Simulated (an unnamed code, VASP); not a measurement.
# Cross-check of BN (Qingsongite) between VASP and the unnamed code, part 2 of 2

Wanted: the spread between two codes on one cell, functional and k mesh. The cell is taken from a series of runs on this material, whose earlier steps may have relaxed, scaled, displaced or heated it; both programs get it as it stands.

VASP 6.6.1 and the unnamed code.

So far: Starting point; VASP: dielectric response, PBEsol.

## (3) the unnamed code: dielectric response, PBEsol

Level of this step: the unnamed code beside VASP: Kohn-Sham DFT, plane waves, PBEsol (unnamed code).

The unnamed code runs on its default PAW (the set named soft_2) files.

The same cell, functional and mesh now go to the unnamed code, which takes its cutoff from its data sets.

Input file input.yaml:

```yaml
crystal:
  lattice:
    - [0.0, 1.8028392959, 1.8028392959]
    - [1.8028392959, 0.0, 1.8028392959]
    - [1.8028392959, 1.8028392959, 0.0]
  atoms:
    - { symbol: B, position: [0.0, 0.0, 0.0] }
    - { symbol: "N", position: [0.25, 0.25, 0.25] }
kpoints:
  mp_grid: { grid: [11, 11, 11] }
scf:
  occupations: { method: fixed }
hamiltonian:
  xc: pbesol
  pseudopotentials: { kind: paw }
dielectric: {}
```

Started as:

```bash
$ dft run input.yaml --threads 4 --pin off --max-ram 8192MiB --backend cpu --events-out ev --progress --plain --runs-dir out
```

Numbers of over 12 decimals in the logs are rounded to 6 here.

Log:

```text
Engine: dft, aarch64-unknown-linux-gnu
Pseudopotentials: kind: paw
Pseudopotential: B, paw, valence charge 3, recommended cutoff 420 eV (normal), B.paw
Pseudopotential: N, paw, valence charge 5, recommended cutoff 420 eV (normal), N.paw
Functional definition: PBEsol
  exchange = pbesol_x
  correlation = pbesol_c
Crystal: 2 atoms, lattice volume = 11.719 Å³
Basis set: ecut = 420 eV, 259 PW (Γ), exchange–correlation on 36×36×36 points (8 copies of the dense FFT grid, shifted against one another)
Bands: 8, of which v1, the nominal top of the filled ones, is band 4 counted from 1 (3 counted from 0)
Symmetry: 24 space group operations
k-points: 216 of 1331 (irreducible under 4 space group operations, time reversal used)
Non-local potential: B, projectors of the file, l = 0: 2, l = 1: 2, l = 2: 1
Non-local potential: N, projectors of the file, l = 0: 2, l = 1: 2, l = 2: 1
PAW form: soft (Blöchl's): semilocal exchange-correlation on the pseudo side does not see the compensation charge
PAW frozen core: B, regenerated for the run's functional, and the local potential with it (the file was generated under x = pbe(κ = 0.804, μ = 0.219515), c = pbe(β = 0.066725))
PAW frozen core: N, regenerated for the run's functional, and the local potential with it (the file was generated under x = pbe(κ = 0.804, μ = 0.219515), c = pbe(β = 0.066725))
PAW one-centre angular grid: B, 110 points (default); XC on 64 Gauss nodes
PAW one-centre angular grid: N, 110 points (default); XC on 64 Gauss nodes
Initial density: superposition of atomic densities (neutral atoms: chi_scale 0, normalization atom), corrected by the library's trained network
Initial wavefunctions: pseudopotential atomic-orbital guess
Functional: x = pbesol(κ = 0.804, μ = 0.123457), c = pbesol(β = 0.046)
SCF iter   1: F=—  HF=-533.838929 eV  |F-HF|=—  |Δ(HF+E_count)|=         —  Δρ=9.10e-3  dr2=7.40e-3  ethr=1.77e-3  ⟨swp⟩=3.9  Hψ=9799  notcnv=0  defer=355
preconditioner: auto → none  [insulator: Δε(μ)=4.322 eV  Ē_g=20.032 eV  n_scr=0 (ndim 8)  ℏωp=30.7 eV  f_vac=0.000  ε∞_Penn≈3.3]
SCF iter   2: F=—  HF=-533.836637 eV  |F-HF|=—  |Δ(HF+E_count)|=   2.29e-3  Δρ=2.55e-3  dr2=5.82e-4  ethr=9.26e-5  ⟨swp⟩=2.3  Hψ=4083  notcnv=0  defer=417
SCF iter   3: F=—  HF=-533.836466 eV  |F-HF|=—  |Δ(HF+E_count)|=   1.71e-4  Δρ=8.45e-4  dr2=5.93e-5  ethr=7.27e-6  ⟨swp⟩=3.0  Hψ=2951  notcnv=0  defer=417
SCF iter   4: F=—  HF=-533.836453 eV  |F-HF|=—  |Δ(HF+E_count)|=   1.29e-5  Δρ=1.53e-4  dr2=1.47e-6  ethr=7.42e-7  ⟨swp⟩=2.0  Hψ=2592  notcnv=0  defer=6
SCF iter   5: F=—  HF=-533.836454 eV  |F-HF|=—  |Δ(HF+E_count)|=   4.56e-7  Δρ=9.79e-6  dr2=4.49e-9  ethr=1.83e-8  ⟨swp⟩=2.0  Hψ=2578  notcnv=0
SCF iter   6: F=-533.836454 eV  HF=-533.836454 eV  |F-HF|=1.85e-11  |Δ(HF+E_count)|=   2.87e-9  Δρ=6.24e-7  dr2=1.13e-11  ethr=1.25e-12  ⟨swp⟩=2.1  Hψ=7881  notcnv=0
SCF 1 converged in 6 iterations: F = -533.836454 eV  dr2 = 1.13e-11
  greatest PAW one-centre occupation: 0.785 electrons in one spin orbital (limit 2), on the N atom at site 1 (counted from 0), in its partial waves of l = 0
NSCF: frozen V_eff on 6 k-points
DFPT response loops at Γ: preconditioner auto → none (the input reference at scf.mixing.eps_inf says where Resta's filter doesn't serve); β = 0.50; Broyden in place of MSR1
SCF converged after 6 iterations
Free energy (F): -533.836454 eV
Harris-Foulkes:  -533.836454 eV  (|F-HF|=1.85e-11)
Internal energy: -533.836454 eV  (E = F + TS)
E sigma→0 (E₀):  -533.836454 eV
Fermi energy:    11.259084 eV
--- Per-component energies (eV) ---
  E_band       = 26.597005
  E_kinetic    = 185.424979
  E_local      = -173.623651  (includes V_loc(G=0)·N_el)
  E_nonlocal   = 56.767908
  E_hartree    = 48.233993
  E_xc         = -92.783576
  E_vxc        = -115.835590  (∫ρ·V_xc dr)
  E_paw        = -198.587870  (= ΣΔE_a)
  E_vpaw       = -22.604750  (= ΣTr[D̂ρ^β])
  E_aug_tail   = 0.000101  (compensation charges beyond the density's cutoff)
  E_ewald      = -359.311146
  E_core_change = 0.042810  (= ΣΔE_core)
  E_smearing   = -0.000000  (= −TS)
  E_closure    = 0.000000  (closes the sum)
  Σ components = -533.836454   (vs F -533.836454, Δ=0.00e0)
--- Band table (eV; the first three rows and the last of 216) ---
  k-point 0: bands = ["-9.0814", "11.2591", "11.2591", "11.2591", "20.0658", "20.0658", "20.0658", "21.6250"]
  k-point 1: bands = ["-8.8779", "10.1781", "11.0442", "11.0442", "20.3025", "20.3923", "20.3923", "22.2993"]
  k-point 2: bands = ["-8.2763", "7.7702", "10.5368", "10.5368", "20.6535", "21.1099", "21.1099", "23.7817"]
  k-point 215: bands = ["-4.8034", "3.1232", "5.0363", "8.7430", "20.3895", "24.0624", "24.7606", "26.2607"]
--- Dielectric response (ions clamped): 1 representative field direction + reference, on 216 of 1331 k-points (Σ response iterations 6) ---
  k mesh reduced under 4 symmetry operations, with k and −k counted as one. Each operation leaves every solved perturbation unchanged. A smaller set is not considered because the run solves the response to a homogeneous field
  ε∞ (high-frequency dielectric tensor):
        4.631219     0.000000    -0.000000
       -0.000000     4.631219     0.000000
        0.000000     0.000000     4.631219
  Born effective charges Z* (e; rows j = field, columns β = displacement):
    site 0:
         1.90224   -0.00000    0.00000
         0.00000    1.90224    0.00000
         0.00000    0.00000    1.90224
    site 1:
        -1.90224    0.00000   -0.00000
        -0.00000   -1.90224   -0.00000
        -0.00000   -0.00000   -1.90224
  Z* charge neutrality: 4.694e-6 e pre-enforcement
  k-mesh period / interband length: 28.0 Å / 1.29 Å = 21.66 at k = (0.0000, 0.4545, 0.4545), direct gap 9.314 eV — 14 or more, which is no proof of convergence
```

The job ended after 3.8 s (4 threads of Arm Neoverse N1, shared host; peak memory 0.3 GiB).

## (4) Comparison

Known differences besides the potentials themselves: fixed occupations in the unnamed code, narrow Gaussian smearing in VASP; the cutoff is 420 eV in the unnamed code and 520 eV in VASP; the unnamed code makes its cores anew for this functional, VASP keeps those of its PBE data sets. Total energies have different zeros and are not compared.

The two programs side by side:

```
quantity  unnamed  VASP  difference
   ε∞ xx    4.63  4.63     +0.00 %
   ε∞ yy    4.63  4.63     +0.00 %
   ε∞ zz    4.63  4.63     +0.00 %
```

## (5) VASP: dielectric response, r2SCAN

The response to a field tests empty states and converges slowly with the mesh. The cell compared in this pair holds 11.81 Å³, against 11.72 Å³ for the pair before.

Input file INCAR:

```
SYSTEM = BN
PREC = Accurate
ENCUT = 580
EDIFF = 1E-08
NELM = 120
ISMEAR = 0
SIGMA = 0.01
LREAL = .FALSE.
ALGO = Normal
METAGGA = R2SCAN
LASPH = .TRUE.
NBANDS = 10
LORBIT = 11
LWAVE = .FALSE.
LCHARG = .FALSE.
ISIF = 2
LCALCEPS = .TRUE.
LPEAD = .TRUE.
GGA_COMPAT = .FALSE.
EFERMI = MIDGAP
LMIXTAU = .TRUE.
KPAR = 2
```

Input file POSCAR:

```
BN
1.0
    0.0000000000      1.8075000000      1.8075000000
    1.8075000000      0.0000000000      1.8075000000
    1.8075000000      1.8075000000      0.0000000000
B N
1 1
Direct
    0.0000000000      0.0000000000      0.0000000000
    0.2500000000      0.2500000000      0.2500000000
```

Input file KPOINTS:

```
Automatic mesh
0
Gamma
11 11 11
0 0 0
```

Potentials, in the order of the species: B and N (PBE family, release 64).

Started as:

```bash
$ mpirun -np 2 vasp_std
```

Log:

```text
[banner, memory and clock lines left out]
running    2 mpi-ranks, on    1 nodes
[...]
[... a notice as in an earlier step ...]

 LDA part: xc-table for (None), standard interpolation
 POSCAR, INCAR and KPOINTS ok, starting setup
[...]
entering main loop
       N       E                     dE             d eps       ncg     rms          rms(c)
DAV:   1     0.109478130389E+02    0.10948E+02   -0.54292E+03  1144   0.880E+02
DAV:   2    -0.218436178068E+02   -0.32791E+02   -0.31858E+02  1396   0.196E+02
DAV:   3    -0.224175099914E+02   -0.57389E+00   -0.57277E+00  1300   0.229E+01
DAV:   4    -0.224183538931E+02   -0.84390E-03   -0.84387E-03  1254   0.949E-01
[...]
DAV:  19    -0.191740792854E+02    0.11023E-06   -0.48553E-09   622   0.628E-04    0.108E-04
DAV:  20    -0.191740793108E+02   -0.25397E-07   -0.94199E-10   608   0.301E-04    0.416E-05
DAV:  21    -0.191740793032E+02    0.76332E-08   -0.37320E-10   594   0.153E-04
       N       E                     dE             d eps       ncg     rms          rms(c)
[...]
p_tot=(  0.452E+01  0.452E+01  0.452E+01 )
dp_tot=(  0.229E-06  0.244E-06  0.232E-02 )  diag[e(oo)]=(    ---      ---    4.55048 )
DMP:   7    -0.191741113018E+02   -0.12931E-06   -0.58945E-07  3660   0.972E-07   0.966E-07
 p_tot=(  0.452E+01  0.452E+01  0.452E+01 )
dp_tot=(  0.226E-06  0.241E-06  0.231E-02 )  diag[e(oo)]=(    ---      ---    4.53838 )
DMP:   8    -0.191741113262E+02   -0.24457E-07   -0.23145E-07  3660   0.710E-07  -0.252E-07
 p_tot=(  0.452E+01  0.452E+01  0.452E+01 )
dp_tot=(  0.224E-06  0.239E-06  0.230E-02 )  diag[e(oo)]=(    ---      ---    4.53128 )
DMP:   9    -0.191741113378E+02   -0.11528E-07   -0.20285E-07  3660   0.508E-07  -0.244E-09
 p_tot=(  0.452E+01  0.452E+01  0.452E+01 )
dp_tot=(  0.223E-06  0.237E-06  0.231E-02 )  diag[e(oo)]=(    ---      ---    4.53298 )
DMP:  10    -0.191741113510E+02   -0.13207E-07   -0.13673E-07  3660   0.262E-07   0.154E-07
 p_tot=(  0.452E+01  0.452E+01  0.452E+01 )
dp_tot=(  0.222E-06  0.237E-06  0.231E-02 )  diag[e(oo)]=(    ---      ---    4.53360 )
DMP:  11    -0.191741113600E+02   -0.89972E-08   -0.75339E-08  3660   0.132E-07   0.108E-07
 final diagonalization full
 p_tot=(  0.452E+01  0.452E+01  0.452E+01 )
dp_tot=(  0.222E-06  0.236E-06  0.230E-02 )  diag[e(oo)]=(    ---      ---    4.52658 )
   1 F= -.19174111E+02 E0= -.19174111E+02  d E =0.000000E+00
```

From OUTCAR (step 5):

```text
 MACROSCOPIC STATIC DIELECTRIC TENSOR (including local field effects)
 ------------------------------------------------------
           4.526474    -0.000000     0.000000
          -0.000000     4.526474    -0.000000
           0.000000    -0.000000     4.526474
 ------------------------------------------------------

  Total       -0.0388373     -0.0388373     -0.0388373      0.0000000      0.0000000      0.0000000
  in kB       -5.2685952     -5.2685952     -5.2685952      0.0000000      0.0000000      0.0000000
  external PRESSURE =      -5.2685952 kB  Pullay stress =       0.0000000 kB

 POSITION                                       TOTAL-FORCE (eV/Angst)
 -----------------------------------------------------------------------------------
      0.00000      0.00000      0.00000        -0.000000     -0.000000     -0.000000
      0.90375      0.90375      0.90375         0.000000      0.000000      0.000000
 -----------------------------------------------------------------------------------
    total drift:                                0.000000      0.000000      0.000000

[... 1 part as in an earlier step ...]

[... 1 further part left out ...]
```

## (6) the unnamed code: dielectric response, r2SCAN

The same cell, functional and mesh now go to the unnamed code, which takes its cutoff from its data sets.

The cell is taken from a series of runs on this material, whose earlier steps may have relaxed, scaled, displaced or heated it; both programs get it as it stands.

input.yaml, the sections that differ from step 3:

```yaml
crystal:
  lattice:
    - [0.0, 1.8075, 1.8075]
    - [1.8075, 0.0, 1.8075]
    - [1.8075, 1.8075, 0.0]
  atoms:
    - { symbol: B, position: [0.0, 0.0, 0.0] }
    - { symbol: "N", position: [0.25, 0.25, 0.25] }
hamiltonian:
  xc: r2scan
  pseudopotentials: { kind: paw }
# kpoints, scf, dielectric: as in step 3
```

Started as:

```bash
$ dft run input.yaml --threads 4 --pin off --max-ram 8192MiB --backend cpu --events-out ev --progress --plain --runs-dir out
```

Log:

```text
[...]
Crystal: 2 atoms, lattice volume = 11.810 Å³
Basis set: ecut = 500 eV, 307 PW (Γ), exchange–correlation on 80×80×80 points (64 copies of the dense FFT grid, shifted against one another)
Bands: 8, of which v1, the nominal top of the filled ones, is band 4 counted from 1 (3 counted from 0)
Symmetry: 24 space group operations
k-points: 216 of 1331 (irreducible under 4 space group operations, time reversal used)
[...]
4.458212     0.000000     0.000000
       -0.000000     4.458212     0.000000
        0.000000     0.000000     4.458212
  Born effective charges Z* (e; rows j = field, columns β = displacement):
    site 0:
         1.98481   -0.00000    0.00000
         0.00000    1.98481    0.00000
         0.00000   -0.00000    1.98481
    site 1:
        -1.98481    0.00000   -0.00000
        -0.00000   -1.98481   -0.00000
        -0.00000    0.00000   -1.98481
  Z* charge neutrality: 4.467e-6 e pre-enforcement
[...]
[key lines of the parts left out:]
SCF converged after 7 iterations
Free energy (F): -544.006344 eV
Fermi energy:    11.009022 eV
```

Elapsed: 6.3 s, on 4 threads of Arm Neoverse N1, shared host; peak memory 0.41 GiB.

## (7) Differences

What differs besides the data sets and the points named for the pairs above, as far as they apply: VASP keeps PBE cores, the unnamed code makes them for the functional; the cutoff is 500 eV in the unnamed code and 580 eV in VASP; VASP takes ε∞ from a finite field, the unnamed code from linear response. Total energies have different zeros and are not compared.

Compared:

```
quantity  unnamed  VASP  difference
   ε∞ xx    4.46  4.53     -1.51 %
   ε∞ yy    4.46  4.53     -1.51 %
   ε∞ zz    4.46  4.53     -1.51 %
```

## (8) Results

```json
{"difference in ε∞ xx (dielectric response, PBEsol)": "0.0037 %", "difference in ε∞ xx (dielectric response, r2SCAN)": "-1.5 %"}
```

**Reading.** The difference in ε∞ xx is -1.5 % (dielectric response, r2SCAN), within the 5 % picked in this series as the mark of a large difference. How closely two codes agree says nothing of how well the functional describes the real material.

[Lines on the potential files, build, host, timing and source positions are cut from VASP's logs without a mark.]

[Logs are printed without paths, hosts, clocks, repeated set-up lines and the standing remarks that a program may print on its own settings, such as how far it seeks lower states.]

[Hosts, paths, dates, database ids (printed as entryN), source tags and the programs' standing remarks are cut or masked in the printed files.]

[VASP runs that did not converge can be left out without a line of their own.]
